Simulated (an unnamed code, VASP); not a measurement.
# AlRu in two plane-wave programs

Wanted: the spread between two codes on one cell, functional and k mesh. The structure shown is the end of the unnamed-code relaxation below.

Method: plane waves, with VASP 6.6.1 beside it; LDA, in the unnamed code.

**1. Starting point**

The structure is orthorhombic, space group Cmmm (No. 65). Conventional cell: a = 4.094 Å, b = 4.188 Å, c = 2.980 Å, α = 90.00°, β = 90.00°, γ = 90.00°. Al has 8 Ru at 2.53 to 2.57 Å nearest. Ru has 8 Al at 2.53 to 2.57 Å nearest. Farther neighbours are not listed.

**2. The unnamed code: relaxation, LDA**

The unnamed code runs on its PAW soft_1 files.

This run makes the geometry at which the two programs are then compared.

Input file input.yaml:

```yaml
crystal:
  lattice:
    - [2.9260684569, -0.0315028617, 0.0]
    - [-0.0315028617, 2.9260684569, 0.0]
    - [0.0, 0.0, 2.966325142]
  atoms:
    - { symbol: Al, position: [0.0, 0.0, 0.0] }
    - { symbol: Ru, position: [0.5, 0.5, 0.5] }
  conventional_axes: [[1, 1, 0], [-1, 1, 0], [0, 0, 1]]
kpoints:
  mp_grid: { grid: [16, 16, 16] }
hamiltonian:
  xc: lda
  pseudopotentials: { kind: paw, paw: { folder: soft_1 }, xc_functional: pbe }
scf:
  occupations: { method: methfessel_paxton, width: 0.2 }
output:
  forces: true
  stress: true
  eigenvalues: true
relax:
  adjacent_minimum: "off"
  f_tol: 0.001
  max_steps: 60
  cell: { stress_tol: 0.01, fix: [a, angles] }
```

On the command line:

```
> dft run input.yaml --threads 4 --pin off --max-ram 10240MiB --backend cpu --events-out ev --progress --plain --runs-dir out
```

Numbers of over 12 decimals in the logs are rounded to 6 here.

Output:

```text
Engine: dft, aarch64-unknown-linux-gnu
Pseudopotentials: kind: paw
Pseudopotential: Al, paw, valence charge 3, recommended cutoff 420 eV (normal), soft_1/Al.paw
Pseudopotential: Ru, paw, valence charge 16, recommended cutoff 420 eV (normal), soft_1/Ru.paw
Functional definition: SPW92
  exchange = slater_x
  correlation = pw_c
Crystal: 2 atoms, lattice volume = 25.394 Å³
Basis set: ecut = 420 eV, 477 PW (Γ)
Bands: 14, of which v1, the nominal top of the filled ones, is band 10 counted from 1 (9 counted from 0)
Symmetry: 8 space group operations
Space group: Cmmm (ITA 65), of the structure as read, at distance tolerance 2.9e-5 Å
k-points: 657 of 4096
Non-local potential: Al, projectors of the file, l = 0: 2, l = 1: 2, l = 2: 1
Non-local potential: Ru, projectors of the file, l = 0: 3, l = 1: 2, l = 2: 2, l = 3: 1
PAW form: soft (Blöchl's): semilocal exchange-correlation on the pseudo side does not see the compensation charge
PAW frozen core: Al, regenerated for the run's functional, and the local potential with it (the file was generated under x = pbe(κ = 0.804, μ = 0.219515), c = pbe(β = 0.066725))
PAW frozen core: Ru, regenerated for the run's functional, and the local potential with it (the file was generated under x = pbe(κ = 0.804, μ = 0.219515), c = pbe(β = 0.066725))
PAW one-centre angular grid: Al, 110 points (default); XC on 64 Gauss nodes
PAW one-centre angular grid: Ru, 590 points (default); XC on 64 Gauss nodes
Initial density: superposition of atomic densities (chi_scale 0.1, normalization cell, long waves kept (reshape's long-wave potential 0.00 eV rms))
Initial wavefunctions: pseudopotential atomic-orbital guess
Functional: x = slater, c = lda
SCF iter   1: F=—  HF=-6273.542901 eV  |F-HF|=—  |Δ(HF+E_count)|=         —  Δρ=1.18e-1  dr2=4.09e0  ethr=3.10e-3  ⟨swp⟩=4.8  Hψ=45327  notcnv=0
preconditioner: auto → none  [metal: Δε(μ)=0.005 eV  Ē_g=9.170 eV  σ=0.200 eV  W_gap=0.02  n_scr=6 (ndim 8)  ℏωp=24.4 eV  f_vac=0.000  D(μ)=1.32/eV (n_scr^D=16)  sad-step TF]
SCF iter   2: F=—  HF=-6272.848924 eV  |F-HF|=—  |Δ(HF+E_count)|=   6.94e-1  S|Δr|=    0.00e0  Δρ=6.95e-2  dr2=1.49e0  ethr=3.10e-3  ⟨swp⟩=2.9  Hψ=20859  notcnv=0  defer=49
SCF iter   3: F=—  HF=-6272.487393 eV  |F-HF|=—  |Δ(HF+E_count)|=   3.62e-1  S|Δr|=    0.00e0  Δρ=4.04e-3  dr2=4.28e-3  ethr=3.10e-3  ⟨swp⟩=2.0  Hψ=15120  notcnv=0  defer=49
SCF iter   4: F=—  HF=-6272.487072 eV  |F-HF|=—  |Δ(HF+E_count)|=   3.21e-4  S|Δr|=    0.00e0  Δρ=5.10e-4  dr2=2.26e-5  ethr=2.25e-5  ⟨swp⟩=1.1  Hψ=14464  notcnv=0  defer=49
SCF iter   5: F=—  HF=-6272.487083 eV  |F-HF|=—  |Δ(HF+E_count)|=   1.14e-5  S|Δr|=    0.00e0  Δρ=5.38e-5  dr2=2.62e-7  ethr=1.19e-7  ⟨swp⟩=2.2  Hψ=15000  notcnv=0  defer=49
SCF iter   6: F=-6272.487083 eV  HF=-6272.487083 eV  |F-HF|=3.46e-8  |Δ(HF+E_count)|=   3.02e-8  S|Δr|=    0.00e0  Δρ=1.69e-5  dr2=4.37e-8  ethr=5.26e-10  ⟨swp⟩=5.6  Hψ=42129  notcnv=0
SCF 1 converged in 6 iterations: F = -6272.487083 eV  dr2 = 4.37e-8
  greatest PAW one-centre occupation: 1.000 electrons in one spin orbital (limit 2), on the Ru atom at site 1 (counted from 0), in its partial waves of l = 0
relax step   1: F+E_penalty+E_count = -6272.48708334 eV  Δ(F+E_penalty+E_count) = +0.000e0 eV  max|allowed force component| = 6.311e-30 eV/Å  Δτ_max = 0.0000 Å  P = +3.592 GPa  Ω = 25.394 Å³  fix = [a, alpha, beta, gamma]  reactions: a +7.563 GPa  (6 SCF iters, dr2 threshold 1.00e-7 eV, accepted)
[...]
relax step   2: F+E_penalty+E_count = -6272.48773733 eV  Δ(F+E_penalty+E_count) = -6.540e-4 eV  max|allowed force component| = 6.409e-30 eV/Å  Δτ_max = 0.0000 Å  P = +2.016 GPa  Ω = 25.561 Å³  energy of the carried Pulay correction = -1.556e-4 eV  fix = [a, alpha, beta, gamma]  reactions: a +6.366 GPa  (4 SCF iters, dr2 threshold 2.00e-7 eV, accepted)
[...]
relax step   3: F+E_penalty+E_count = -6272.48776303 eV  Δ(F+E_penalty+E_count) = -2.570e-5 eV  max|allowed force component| = 1.262e-28 eV/Å  Δτ_max = 0.0000 Å  P = +2.161 GPa  Ω = 25.546 Å³  energy of the carried Pulay correction = -1.411e-4 eV  fix = [a, alpha, beta, gamma]  reactions: a +6.484 GPa  (3 SCF iters, dr2 threshold 1.24e-7 eV, accepted)
[...]
relax step   4: F+E_penalty+E_count = -6272.48790398 eV  Δ(F+E_penalty+E_count) = -1.409e-4 eV  max|allowed force component| = 1.515e-28 eV/Å  Δτ_max = 0.0000 Å  P = +2.165 GPa  Ω = 25.546 Å³  fix = [a, alpha, beta, gamma]  reactions: a +6.485 GPa  stress off target by 9.67e-3 GPa on what of the cell is left free  SCF on the basis re-selected at this cell (its energy is not comparable with the rows above)  (5 SCF iters)
basis re-selected at this cell: Δ(F+E_penalty+E_count) = -1.409e-4 eV, ΔP = +0.004 GPa vs the last step (what re-selecting the basis moved, of the pressure what is left beyond the Pulay correction that the steps carried, after the strain that the cell walked since its last selection, with what the two solves' SCF thresholds leave and, on support functions, any second-order correction that the steps lacked; it is no m [...]
SCF converged after 5 iterations
Stability not checked: this state was not tested for a lower state beside it, because cold or Methfessel-Paxton smearing, or corrected tetrahedra, fill the levels in a way that the test cannot read (fill_not_monotonic; see scf.lower_state_search)
Free energy (F): -6272.487904 eV
Harris-Foulkes:  -6272.487904 eV  (|F-HF|=1.82e-12)
Internal energy: -6272.486641 eV  (E = F + TS)
E sigma→0 (E₀):  -6272.487588 eV
Entropy (-TS):   -0.001263 eV (-0.631 meV/atom)
Fermi energy:    16.664520 eV
--- Per-component energies (eV) ---
  E_band       = -110.615693
  E_kinetic    = 490.819506
  E_local      = -1772.792297  (includes V_loc(G=0)·N_el)
  E_nonlocal   = 432.021928
  E_hartree    = 641.488720
  E_xc         = -209.308019
  E_vxc        = -247.689526  (∫ρ·V_xc dr)
  E_paw        = -3829.185861  (= ΣΔE_a)
  E_vpaw       = -295.953350  (= ΣTr[D̂ρ^β])
  E_aug_tail   = 0.000605  (compensation charges beyond the density's cutoff)
  E_ewald      = -2026.158624
  E_core_change = 0.627401  (= ΣΔE_core)
  E_smearing   = -0.001263  (= −TS)
  E_closure    = -0.000000  (closes the sum)
  Σ components = -6272.487904   (vs F -6272.487904, Δ=0.00e0)
--- Forces (eV/Å), atoms counted from 1 ---
  atom   1  Al     0.00000000     0.00000000    -0.00000000
  atom   2  Ru    -0.00000000     0.00000000     0.00000000
  max |Σ_I F_I| component: 3.03e-28 eV/Å
--- Stress (GPa, compression-positive) ---
        3.247147       3.237480      -0.000000
        3.237480       3.247147      -0.000000
       -0.000000      -0.000000       0.001485
  P = ⅓ Tr σ = 2.1653 GPa (21.653 kbar)
--- Band table (eV; the first three rows and the last of 657) ---
  k-point 0: bands = [... 6 lower, 12.8035, 16.7531, 16.8706, 16.9228, 22.5406, 23.0767, 23.1053, 27.8694]
  k-point 1: bands = [... 6 lower, 12.8299, 16.6569, 16.7779, 16.9321, 22.1926, 23.2342, 23.2538, 27.6773]
  k-point 2: bands = [... 6 lower, 12.9064, 16.4023, 16.5318, 16.9588, 21.3881, 23.6673, 23.6720, 27.1682]
  k-point 656: bands = [... 6 lower, 11.8190, 18.3085, 18.4479, 19.4027, 20.7253, 20.8266, 21.1153, 25.4353]
--- Relaxed structure (3 steps of the walk, 3 accepted, 1 SCFs on fresh bases) ---
  F+E_penalty+E_count = -6272.48790398 eV   max|allowed force component| = 1.515e-28 eV/Å   (the final SCF, on the basis selected at the relaxed cell)
  cell:  # Å, volume = 25.5456 Å³
    - [2.928068, -0.033502, 0.0]
    - [-0.033502, 2.928068, 0.0]
    - [0.0, 0.0, 2.979965]
  atoms:
    - { symbol: Al, position: [0.0, 0.0, 0.0] }
    - { symbol: Ru, position: [0.500000, 0.500000, 0.500000] }
```

Elapsed: 13 s, on 4 threads of Arm Neoverse V1, shared host; peak memory 0.52 GiB.

Reading the cycles: dr2 is the Hartree energy of the density residual (eV), the measure of convergence; HF is the Harris–Foulkes estimate of the energy, which meets the free energy F at convergence.

**3. VASP: single point, LDA, pair 1**

The same cell, functional (in two slightly different forms), mesh and smearing now go to VASP, with its own data sets.

Lines of VASP's logs that name or quote its potential files are left out.

Input file INCAR:

```
SYSTEM = AlRu
PREC = Accurate
ENCUT = 500
EDIFF = 1E-06
NELM = 120
ISMEAR = 1
SIGMA = 0.2
LREAL = .FALSE.
ALGO = Normal
GGA = PW92
NBANDS = 14
LASPH = .TRUE.
LORBIT = 11
LWAVE = .FALSE.
LCHARG = .FALSE.
ISIF = 2
GGA_COMPAT = .FALSE.
KPAR = 2
```

Input file POSCAR:

```
AlRu
1.0
    2.9280678204     -0.0335022252      0.0000000000
   -0.0335022252      2.9280678204      0.0000000000
    0.0000000000      0.0000000000      2.9799650283
Al Ru
1 1
Direct
    0.0000000000      0.0000000000      0.0000000000
    0.5000000000      0.5000000000      0.5000000000
```

Input file KPOINTS:

```
Automatic mesh
0
Gamma
16 16 16
0 0 0
```

The projector-augmented-wave data sets are Al and Ru_pv (LDA family, release 64).

On the command line:

```
> mpirun -np 2 vasp_std
```

Output:

```text
[banner, memory and clock lines left out]
running    2 mpi-ranks, on    1 nodes
 distrk:  each k-point on    1 cores,    2 groups
 distr:  one band on    1 cores,    1 groups

 POSCAR found type information on POSCAR AlRu
 POSCAR found :  2 types and       2 ions
|                                                                             |
|               ----> ADVICE to this user running VASP <----                  |
|                                                                             |
|     You enforced a specific xc type in the INCAR file but a different       |
|     [... a line on the potential file left out ...]
|     I HOPE YOU KNOW WHAT YOU ARE DOING!                                     |
|                                                                             |

 LDA part: xc-table for (Slater(with rela. corr.)+PW92), standard interpolation
 POSCAR, INCAR and KPOINTS ok, starting setup
 FFT: planning ... GRIDC
 FFT: planning ... GRID_SOFT
 FFT: planning ... GRID
 WAVECAR not read
 entering main loop
       N       E                     dE             d eps       ncg     rms          rms(c)
DAV:   1     0.111888406485E+03    0.11189E+03   -0.92886E+03 19116   0.111E+03
DAV:   2    -0.149512883356E+02   -0.12684E+03   -0.12109E+03 20208   0.318E+02
DAV:   3    -0.168375093107E+02   -0.18862E+01   -0.18750E+01 22488   0.409E+01
DAV:   4    -0.168520191986E+02   -0.14510E-01   -0.14506E-01 23314   0.360E+00
DAV:   5    -0.168522610091E+02   -0.24181E-03   -0.24177E-03 23642   0.388E-01    0.136E+01
DAV:   6    -0.162496020754E+02    0.60266E+00   -0.24981E+00 19512   0.183E+01    0.252E+00
DAV:   7    -0.161814631278E+02    0.68139E-01   -0.19736E-01 19704   0.525E+00    0.236E+00
DAV:   8    -0.161615759778E+02    0.19887E-01   -0.21289E-02 23124   0.111E+00    0.207E-01
DAV:   9    -0.161614360291E+02    0.13995E-03   -0.70407E-04 23164   0.151E-01    0.132E-01
DAV:  10    -0.161614191626E+02    0.16866E-04   -0.37961E-05 22354   0.740E-02    0.147E-02
DAV:  11    -0.161614180743E+02    0.10883E-05   -0.44729E-06 23574   0.262E-02    0.705E-03
DAV:  12    -0.161614179949E+02    0.79420E-07   -0.10653E-07 16014   0.354E-03
   1 F= -.16161418E+02 E0= -.16160986E+02  d E =-.129645E-02
```

Hardware: 2 MPI ranks of Intel Xeon Platinum 8375C at 2.90GHz (Ice Lake), shared host.

OUTCAR, selected parts (step 3):

```text
ion  position               nearest neighbor table
   1  0.000  0.000  0.000-   2 2.53   2 2.53   2 2.53   2 2.53   2 2.57   2 2.57   2 2.57   2 2.57

  LATTYP: Found a base centered orthorhombic cell.
 ALAT       =     4.0935339219
 B/A-ratio  =     1.0231483614
 C/A-ratio  =     0.7279688126

 Subroutine GETGRP returns: Found  8 space group operations
 (whereof  8 operations were pure point group operations)

The static configuration has the point symmetry D_2h.

 Found    657 irreducible k-points:

   k-points           NKPTS =    657   k-points in BZ     NKDIM =    657   number of bands    NBANDS=     14

   dimension x,y,z NGX =    24 NGY =   24 NGZ =   24
   dimension x,y,z NGXF=    48 NGYF=   48 NGZF=   48

   ENCUT  =  500.0 eV  36.75 Ry    6.06 a.u.   5.34  5.34  5.43*2*pi/ulx,y,z

   NELECT =      17.0000    total number of electrons

 k-points in reciprocal lattice and weights: Automatic mesh
   0.00000000  0.00000000  0.00000000       0.000
   0.06250000  0.00000000  0.00000000       0.001
   0.12500000  0.00000000  0.00000000       0.001
   0.18750000  0.00000000  0.00000000       0.001
   0.25000000  0.00000000  0.00000000       0.001
   0.31250000  0.00000000  0.00000000       0.001
   0.37500000  0.00000000  0.00000000       0.001
   0.43750000  0.00000000  0.00000000       0.001
   0.50000000  0.00000000  0.00000000       0.000
[...]
-0.43750000  0.43750000  0.50000000       0.000
   0.50000000  0.50000000  0.50000000       0.000

 average (electrostatic) potential at core
       1 -66.0836       2 -67.7712

 E-fermi :  11.2113

 k-point     1 :       0.0000    0.0000    0.0000
  band No.  band energies     occupation
    ...
      2     -30.3864      2.00000
      3     -30.3745      2.00000
      4       1.2616      2.00000
      5       7.3307      2.00000
      6       7.3444      2.00000
      7      11.2986      0.33362
      8      11.4159     -0.05466
      9      11.4682     -0.06990
     10      17.0881      0.00000
     11      17.6255      0.00000
    ...

 k-point     2 :       0.0625    0.0000    0.0000
  band No.  band energies     occupation
    ...
      3     -30.3771      2.00000
      4       1.3409      2.00000
      5       7.3611      2.00000
      6       7.3770      2.00000
      7      11.2219      0.91091
      8      11.3656      0.03536
      9      11.3911     -0.02243
     10      17.2437      0.00000
     11      17.2563      0.00000
     12      17.7981      0.00000
    ...

 k-point     3 :       0.1250    0.0000    0.0000
  band No.  band energies     occupation
    ...
      4       1.5756      2.00000
      5       7.4458      2.00000
      6       7.4619      2.00000
      7      10.9453      2.06797
      8      11.0950      1.82332
      9      11.4055     -0.04367
     10      16.3571      0.00000
     11      17.7171      0.00000
     12      18.2350      0.00000
     13      21.8263      0.00000
    ...

  Total        0.5922033      0.5922033      0.0720629      0.5188991      0.0000000      0.0000000
  in kB       37.1419626     37.1419626      4.5196574     32.5444501      0.0000000      0.0000000
  external PRESSURE =      26.2678609 kB  Pullay stress =       0.0000000 kB

  energy-cutoff  :      500.00
  volume of cell :       25.55
      direct lattice vectors                 reciprocal lattice vectors
     2.928067820 -0.033502225  0.000000000     0.341566860  0.003908123  0.000000000
    -0.033502225  2.928067820  0.000000000     0.003908123  0.341566860  0.000000000
     0.000000000  0.000000000  2.979965028     0.000000000  0.000000000  0.335574408

 POSITION                                       TOTAL-FORCE (eV/Angst)
 -----------------------------------------------------------------------------------
      0.00000      0.00000      0.00000        -0.000000      0.000000      0.000000
      1.44728      1.44728      1.48998         0.000000      0.000000      0.000000
 -----------------------------------------------------------------------------------
    total drift:                                0.000000     -0.000000     -0.000000

  FREE ENERGIE OF THE ION-ELECTRON SYSTEM (eV)
  ---------------------------------------------------
  free  energy   TOTEN  =       -16.1614179949 eV

  energy  without entropy=      -16.1601215423  energy(sigma->0) =      -16.16098584

 total charge
# of ion       s       p       d       tot
------------------------------------------
    1        0.404   0.448   0.000   0.851
    2        0.355   6.266   6.265  12.887
--------------------------------------------------
tot          0.759   6.714   6.265  13.738

[... 3 further parts left out ...]
```

This run has no spin polarisation. Its electron count is odd, so without a moment it is a metal by construction.

**4. Comparison**

Known differences besides the potentials themselves: the data sets hold 19 valence electrons in the unnamed code (on its PAW soft_1 files) and 17 in VASP; the cutoff is 420 eV in the unnamed code and 500 eV in VASP; VASP's log shows a relativistic correction to its local exchange, the unnamed code's none; the unnamed code's pressure holds a Pulay correction, VASP's none. Total energies have different zeros and are not compared.

Both answers:

```tsv
quantity	unnamed code	VASP	difference
pressure (GPa)	2.17	2.63	-0.46
```

**5. The unnamed code: relaxation, LDA**

This run makes the geometry at which the two programs are then compared. The cell compared in this pair holds 25.65 Å³, against 25.55 Å³ for the pair before.

The structure compared here is the end of the unnamed-code relaxation.

input.yaml, as its differences from that of step 2:

```diff
@@ -2,5 +2,5 @@
   lattice:
-    - [2.9260684569, -0.0315028617, 0.0]
-    - [-0.0315028617, 2.9260684569, 0.0]
-    - [0.0, 0.0, 2.966325142]
+    - [2.9388701706, -0.0147681918, 0.0]
+    - [-0.0147681918, 2.9388701706, 0.0]
+    - [0.0, 0.0, 2.9536383624]
   atoms:
```

On the command line:

```
> dft run input.yaml --threads 4 --pin off --max-ram 10240MiB --backend cpu --events-out ev --progress --plain --runs-dir out
```

Output:

```text
[...]
Crystal: 2 atoms, lattice volume = 25.510 Å³
Basis set: ecut = 420 eV, 477 PW (Γ)
Bands: 14, of which v1, the nominal top of the filled ones, is band 10 counted from 1 (9 counted from 0)
Symmetry: 8 space group operations
[...]
k-points: 657 of 4096
[...]
k-point 656: bands = [... 6 lower, 11.7305, 18.2489, 18.3168, 19.3096, 20.7047, 20.7490, 20.8966, 25.4278]
--- Relaxed structure (4 steps of the walk, 4 accepted, 1 SCFs on fresh bases) ---
[...]
cell:  # Å, volume = 25.6535 Å³
    - [2.940837, -0.016735, 0.0]
    - [-0.016735, 2.940837, 0.0]
    - [0.0, 0.0, 2.966325]
  atoms:
    - { symbol: Al, position: [0, 0, 0] }
    - { symbol: Ru, position: [0.5, 0.5, 0.500000] }
[key lines of the parts left out:]
SCF converged after 5 iterations
Free energy (F): -6272.495738 eV
Fermi energy:    16.578846 eV
P = ⅓ Tr σ = 1.0708 GPa (10.708 kbar)
```

It took 15 s on 4 threads of Arm Neoverse V1, shared host; peak memory 0.52 GiB.

**6. VASP: single point, LDA, pair 2**

The same cell, functional (in two slightly different forms), mesh and smearing now go to VASP, with its own data sets.

INCAR is that of step 3.

Input file POSCAR:

```
AlRu
1.0
    2.9408366487     -0.0167346699      0.0000000000
   -0.0167346699      2.9408366487      0.0000000000
    0.0000000000      0.0000000000      2.9663251420
Al Ru
1 1
Direct
    0.0000000000      0.0000000000      0.0000000000
    0.5000000000      0.5000000000      0.5000000000
```

KPOINTS is that of step 3.

On the command line:

```
> mpirun -np 2 vasp_std
```

Output:

```text
[banner, memory and clock lines left out]
running    2 mpi-ranks, on    1 nodes
[...]
[... a notice as in an earlier step ...]

 LDA part: xc-table for (Slater(with rela. corr.)+PW92), standard interpolation
 POSCAR, INCAR and KPOINTS ok, starting setup
[...]
entering main loop
       N       E                     dE             d eps       ncg     rms          rms(c)
DAV:   1     0.110478873909E+03    0.11048E+03   -0.92921E+03 19144   0.110E+03
DAV:   2    -0.149963630464E+02   -0.12548E+03   -0.11981E+03 20334   0.316E+02
DAV:   3    -0.168461862118E+02   -0.18498E+01   -0.18404E+01 22518   0.405E+01
DAV:   4    -0.168605203840E+02   -0.14334E-01   -0.14331E-01 23502   0.359E+00
[...]
DAV:  10    -0.161696350861E+02    0.17010E-04   -0.37270E-05 22432   0.730E-02    0.152E-02
DAV:  11    -0.161696340399E+02    0.10461E-05   -0.41682E-06 23724   0.252E-02    0.656E-03
DAV:  12    -0.161696339659E+02    0.74053E-07   -0.84408E-08 15846   0.315E-03
   1 F= -.16169634E+02 E0= -.16169185E+02  d E =-.134801E-02
```

[end of part 1 of 2]

[Lines on the potential files, build, host, timing and source positions are cut from VASP's logs without a mark.]

[Logs are printed without paths, hosts, clocks, repeated set-up lines and the standing remarks that a program may print on its own settings, such as how far it seeks lower states.]

[Hosts, paths, dates, database ids (printed as entryN), source tags and the programs' standing remarks are cut or masked in the printed files.]

[VASP runs that did not converge can be left out without a line of their own.]
